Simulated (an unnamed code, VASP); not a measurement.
# BaF2 (Frankdicksonite): VASP beside the unnamed code, part 2 of 2

Wanted: the spread between two codes on one cell, functional and k mesh. The cell is a member of a volume series, scaled by 1.015 from a relaxed one, so a pressure remains.

VASP 6.6.1 and the unnamed code.

So far. Step 3 (unnamed code: single point, LDA, volume scaled by 1.015): The run ends at a pressure of -2.46 GPa.

### 7. The unnamed code: single point, LDA, volume scaled by 0.97

Level of this step: the unnamed code beside VASP: Kohn-Sham DFT, plane waves, LDA (unnamed code).

The same cell, functional (in two slightly different forms), mesh and smearing now go to the unnamed code, which takes its cutoff from its data sets.

The cell is a member of a volume series, scaled by 0.97 from a relaxed one, so a pressure remains.

input.yaml

```yaml
crystal:
  lattice:
    - [0.0, 3.01419898, 3.01419898]
    - [3.01419898, 0.0, 3.01419898]
    - [3.01419898, 3.01419898, 0.0]
  atoms:
    - { symbol: Ba, position: [0.0, 0.0, 0.0] }
    - { symbol: F, position: [0.75, 0.75, 0.75] }
    - { symbol: F, position: [0.25, 0.25, 0.25] }
hamiltonian:
  xc: lda
  pseudopotentials: { kind: paw }
kpoints:
  mp_grid: { grid: [6, 6, 6] }
scf:
  occupations: { method: gaussian, width: 0.03 }
  n_extra_bands: 4
output:
  forces: true
  stress: true
  eigenvalues: true
  write_density: true
  write_potential: true
  elf: true
  volumetric_format: npy
```

Command:

```sh
$ dft run input.yaml --threads 2 --pin off --max-ram 4608MiB --backend cpu --events-out ev --progress --plain --runs-dir out
```

Numbers of over 12 decimals in the logs are rounded to 6 here.

The program printed:

```text
[...]
Crystal: 3 atoms, lattice volume = 54.770 Å³
Basis set: ecut = 420 eV, 1067 PW (Γ)
Bands: 16, of which v1, the nominal top of the filled ones, is band 12 counted from 1 (11 counted from 0)
Symmetry: 48 space group operations
[...]
k-points: 16 of 216
[...]
P = ⅓ Tr σ = 0.5841 GPa (5.841 kbar)
--- Band table (eV; the first three rows and the last of 16) ---
  k-point 0: bands = [... 8 lower, 1.7183, 3.3705, 3.3705, 3.3705, 10.3423, 13.0157, 13.0157, 15.6258]
  k-point 1: bands = [... 8 lower, 2.0747, 3.1700, 3.3447, 3.3447, 10.9829, 12.9850, 12.9850, 15.2385]
  k-point 2: bands = [... 8 lower, 2.7407, 2.9054, 3.3339, 3.3339, 12.0996, 12.9876, 12.9876, 14.2202]
  k-point 15: bands = [... 8 lower, 3.0771, 3.0915, 3.2104, 3.2119, 10.9168, 13.3752, 13.9343, 14.6160]
[key lines of the parts left out:]
SCF converged after 6 iterations
Free energy (F): -7373.348983 eV
Fermi energy:    6.923155 eV
```

Run time: 0.88 s. Hardware: 2 threads of Intel Xeon Platinum 8488C (Sapphire Rapids), shared host; peak memory 0.33 GiB; 1.1 s of CPU time.

The run ends at a pressure of 0.58 GPa.

### 8. Side by side

Compared:

| quantity | unnamed code | VASP | difference |
| --- | --- | --- | --- |
| pressure (GPa) | 0.58 | 2.34 | -1.76 |
| pressure without the unnamed code's Pulay correction (GPa) | -0.03 | 2.34 | -2.37 |
| gap on the k mesh (eV) | 6.839 | 6.759 | +0.080 |

A gap on the mesh is an upper bound, since the band edges may lie between its points. The unnamed code's pressure holds a Pulay correction of 0.62 GPa; VASP's holds none.

### 9. Further runs

Further runs change the set-up of one program: the unnamed code's method, potentials or start, or VASP's data sets, cutoff or form of LDA. The table gives the unnamed code less VASP for each quantity, since a change that brings one quantity closer may part another.

| run | pressure (GPa) | gap on the k mesh (eV) | pressure without the unnamed code's Pulay correction (GPa) |
| --- | --- | --- | --- |
| as above | -1.8 | 0.080 | -2.4 |
| cores kept as stored | -1.7 | 0.079 | -2.2 |
| unnamed code's all-electron LAPW method | -1.7 | 0.071 |  |
| unnamed code's larger PAW set (cutoff 1300 eV) | -1.8 | 0.071 |  |
| norm-conserving potentials (cutoff 1143 eV) | -2.0 | 0.097 |  |

Wall times of the further runs, in the table's order: the unnamed code 0.62 s, the unnamed code 3.5 s, the unnamed code 2.3 s and the unnamed code 2.3 s, on 2 threads of Intel Xeon Platinum 8488C (Sapphire Rapids), shared host.

### 10. VASP: single point, LDA, volume scaled by 1.03

With cell and atoms fixed, the geometry can't cause a difference; cores, projectors, grids and the points listed under the comparison can. The cell compared in this pair holds 58.16 Å³, against 54.77 Å³ for the pair before.

The input asks for a relaxation, which ended at its first step since no free force or stress exceeded the threshold; so it serves as a single point.

INCAR

```
SYSTEM = BaF2
PREC = Accurate
ENCUT = 560
EDIFF = 1E-07
NELM = 100
ISMEAR = 0
SIGMA = 0.03
LREAL = .FALSE.
ALGO = Normal
GGA = CA
NBANDS = 18
LORBIT = 11
LWAVE = .FALSE.
LCHARG = .FALSE.
KPAR = 4
IBRION = 2
NSW = 50
ISIF = 4
EDIFFG = -0.002
```

POSCAR

```
BaF2
1.0
    0.0000000000      3.0751083007      3.0751083007
    3.0751083007      0.0000000000      3.0751083007
    3.0751083007      3.0751083007      0.0000000000
Ba F
1 2
Direct
    0.0000000000      0.0000000000      0.0000000000
    0.7500000000      0.7500000000      0.7500000000
    0.2500000000      0.2500000000      0.2500000000
```

KPOINTS

```
Automatic mesh
0
Gamma
6 6 6
0 0 0
```

PAW data sets: Ba_sv and F (LDA family, release 64).

Command:

```sh
$ mpirun -np 4 vasp_std
```

The program printed:

```text
[... set-up lines as in an earlier step ...]
 entering main loop
       N       E                     dE             d eps       ncg     rms          rms(c)
DAV:   1     0.153316182487E+03    0.15332E+03   -0.13798E+04   576   0.133E+03
DAV:   2    -0.124930134951E+02   -0.16581E+03   -0.15927E+03   694   0.279E+02
DAV:   3    -0.201565827785E+02   -0.76636E+01   -0.76323E+01   686   0.619E+01
DAV:   4    -0.203386259816E+02   -0.18204E+00   -0.18195E+00   826   0.882E+00
[...]
DAV:  12    -0.186189860273E+02   -0.59301E-05   -0.14533E-05   626   0.275E-02    0.688E-03
DAV:  13    -0.186189845193E+02    0.15080E-05   -0.63840E-06   746   0.163E-02    0.264E-03
DAV:  14    -0.186189844913E+02    0.27930E-07   -0.40794E-07   654   0.501E-03
   1 F= -.18618984E+02 E0= -.18618984E+02  d E =-.186190E+02
[...]
reached required accuracy - stopping structural energy minimisation
```

OUTCAR, selected parts (step 10):

```text
  Total       -0.7108986     -0.7108986     -0.7108986      0.0000000      0.0000000      0.0000000
  in kB      -19.5842516    -19.5842516    -19.5842516      0.0000000      0.0000000      0.0000000
  external PRESSURE =     -19.5842516 kB  Pullay stress =       0.0000000 kB

 POSITION                                       TOTAL-FORCE (eV/Angst)
 -----------------------------------------------------------------------------------
      0.00000      0.00000      0.00000         0.000000      0.000000     -0.000000
      4.61266      4.61266      4.61266        -0.000000     -0.000000      0.000000
      1.53755      1.53755      1.53755         0.000000     -0.000000     -0.000000
 -----------------------------------------------------------------------------------
    total drift:                                0.000000      0.000000      0.000000

  FREE ENERGIE OF THE ION-ELECTRON SYSTEM (eV)
  ---------------------------------------------------
  free  energy   TOTEN  =       -18.6189844913 eV

  energy  without entropy=      -18.6189844913  energy(sigma->0) =      -18.61898449

[... 2 parts as in an earlier step ...]

[... 2 further parts left out ...]
[key lines of the parts left out:]
E-fermi :  -2.1847
```

### 11. The unnamed code: single point, LDA, volume scaled by 1.03

The same cell, functional (in two slightly different forms), mesh and smearing now go to the unnamed code, which takes its cutoff from its data sets.

The cell is a member of a volume series, scaled by 1.03 from a relaxed one, so a pressure remains.

input.yaml, the sections that differ from step 7:

```yaml
crystal:
  lattice:
    - [0.0, 3.0751083, 3.0751083]
    - [3.0751083, 0.0, 3.0751083]
    - [3.0751083, 3.0751083, 0.0]
  atoms:
    - { symbol: Ba, position: [0.0, 0.0, 0.0] }
    - { symbol: F, position: [0.75, 0.75, 0.75] }
    - { symbol: F, position: [0.25, 0.25, 0.25] }
output:
  forces: true
  stress: true
  eigenvalues: true
# hamiltonian, kpoints, scf: as in step 7
```

Command:

```sh
$ dft run input.yaml --threads 2 --pin off --max-ram 4608MiB --backend cpu --events-out ev --progress --plain --runs-dir out
```

The program printed:

```text
[...]
Crystal: 3 atoms, lattice volume = 58.158 Å³
Basis set: ecut = 420 eV, 1139 PW (Γ)
Bands: 16, of which v1, the nominal top of the filled ones, is band 12 counted from 1 (11 counted from 0)
Symmetry: 48 space group operations
[...]
k-points: 16 of 216
[...]
--- Band table (eV; the first three rows and the last of 16) ---
  k-point 0: bands = [... 8 lower, 1.3284, 2.8127, 2.8127, 2.8127, 9.4883, 12.2040, 12.2040, 14.5326]
  k-point 1: bands = [... 8 lower, 1.6313, 2.6243, 2.7820, 2.7820, 10.1030, 12.1706, 12.1706, 14.1733]
  k-point 2: bands = [... 8 lower, 2.2232, 2.3512, 2.7480, 2.7480, 11.2202, 12.1617, 12.1617, 13.2713]
  k-point 15: bands = [... 8 lower, 2.5484, 2.5696, 2.5918, 2.6962, 10.2300, 12.4353, 13.0433, 13.6023]
[key lines of the parts left out:]
SCF converged after 6 iterations
Free energy (F): -7373.318181 eV
Fermi energy:    6.196911 eV
P = ⅓ Tr σ = -3.3043 GPa (-33.043 kbar)
```

The job ended after 0.67 s (2 threads; peak memory 0.32 GiB; 0.96 s of CPU time).

The run ends at a pressure of -3.30 GPa.

### 12. Differences

The two programs side by side:

| quantity | unnamed code | VASP | difference |
| --- | --- | --- | --- |
| pressure (GPa) | -3.30 | -1.96 | -1.35 |
| pressure without the unnamed code's Pulay correction (GPa) | -3.88 | -1.96 | -1.92 |
| gap on the k mesh (eV) | 6.583 | 6.506 | +0.077 |

A gap on the mesh is an upper bound, since the band edges may lie between its points. The unnamed code's pressure holds a Pulay correction of 0.58 GPa; VASP's holds none.

### 13. Further runs

Further runs change the set-up of one program: the unnamed code's method, potentials or start, or VASP's data sets, cutoff or form of LDA. The table gives the unnamed code less VASP for each quantity, since a change that brings one quantity closer may part another.

| run | pressure (GPa) | gap on the k mesh (eV) | pressure without the unnamed code's Pulay correction (GPa) |
| --- | --- | --- | --- |
| as above | -1.3 | 0.077 | -1.9 |
| cores kept as stored | -1.3 | 0.078 | -1.8 |
| unnamed code's all-electron LAPW method | -1.3 | 0.069 |  |
| unnamed code's larger PAW set (cutoff 1300 eV) | -1.4 | 0.069 |  |
| norm-conserving potentials (cutoff 1143 eV) | -1.5 | 0.093 |  |

Wall times of the further runs, in the table's order: the unnamed code 0.68 s, the unnamed code 3.6 s, the unnamed code 3 s and the unnamed code 1.9 s, on 2 threads of Intel Xeon Platinum 8488C (Sapphire Rapids), shared host.

### 14. Summary of results

```json
{
 "difference in pressure (single point, LDA, volume scaled by 1.015)": "-1.4 GPa",
 "difference in gap on the k mesh (single point, LDA, volume scaled by 1.015)": "0.080 eV",
 "difference in pressure (single point, LDA, volume scaled by 0.97)": "-1.8 GPa",
 "difference in gap on the k mesh (single point, LDA, volume scaled by 0.97)": "0.080 eV",
 "difference in pressure (single point, LDA, volume scaled by 1.03)": "-1.3 GPa",
 "difference in gap on the k mesh (single point, LDA, volume scaled by 1.03)": "0.077 eV"
}
```

What this shows: The difference in pressure is -1.8 GPa (single point, LDA, volume scaled by 0.97), beyond the 1 GPa picked in this series as the mark of a large difference. For single point, LDA, volume scaled by 1.015, no further run moves any of the tabulated differences by more than a quarter of its size. For single point, LDA, volume scaled by 0.97, no further run moves any of the tabulated differences by more than a quarter of its size. For single point, LDA, volume scaled by 1.03, no further run moves any of the tabulated differences by more than a quarter of its size. 6 further runs of this series are not shown here. How closely two codes agree says nothing of how well the functional describes the real material.

[Lines on the potential files, build, host, timing and source positions are cut from VASP's logs without a mark.]

[Logs are printed without paths, hosts, clocks, repeated set-up lines and the standing remarks that a program may print on its own settings, such as how far it seeks lower states.]

[Hosts, paths, dates, database ids (printed as entryN), source tags and the programs' standing remarks are cut or masked in the printed files.]
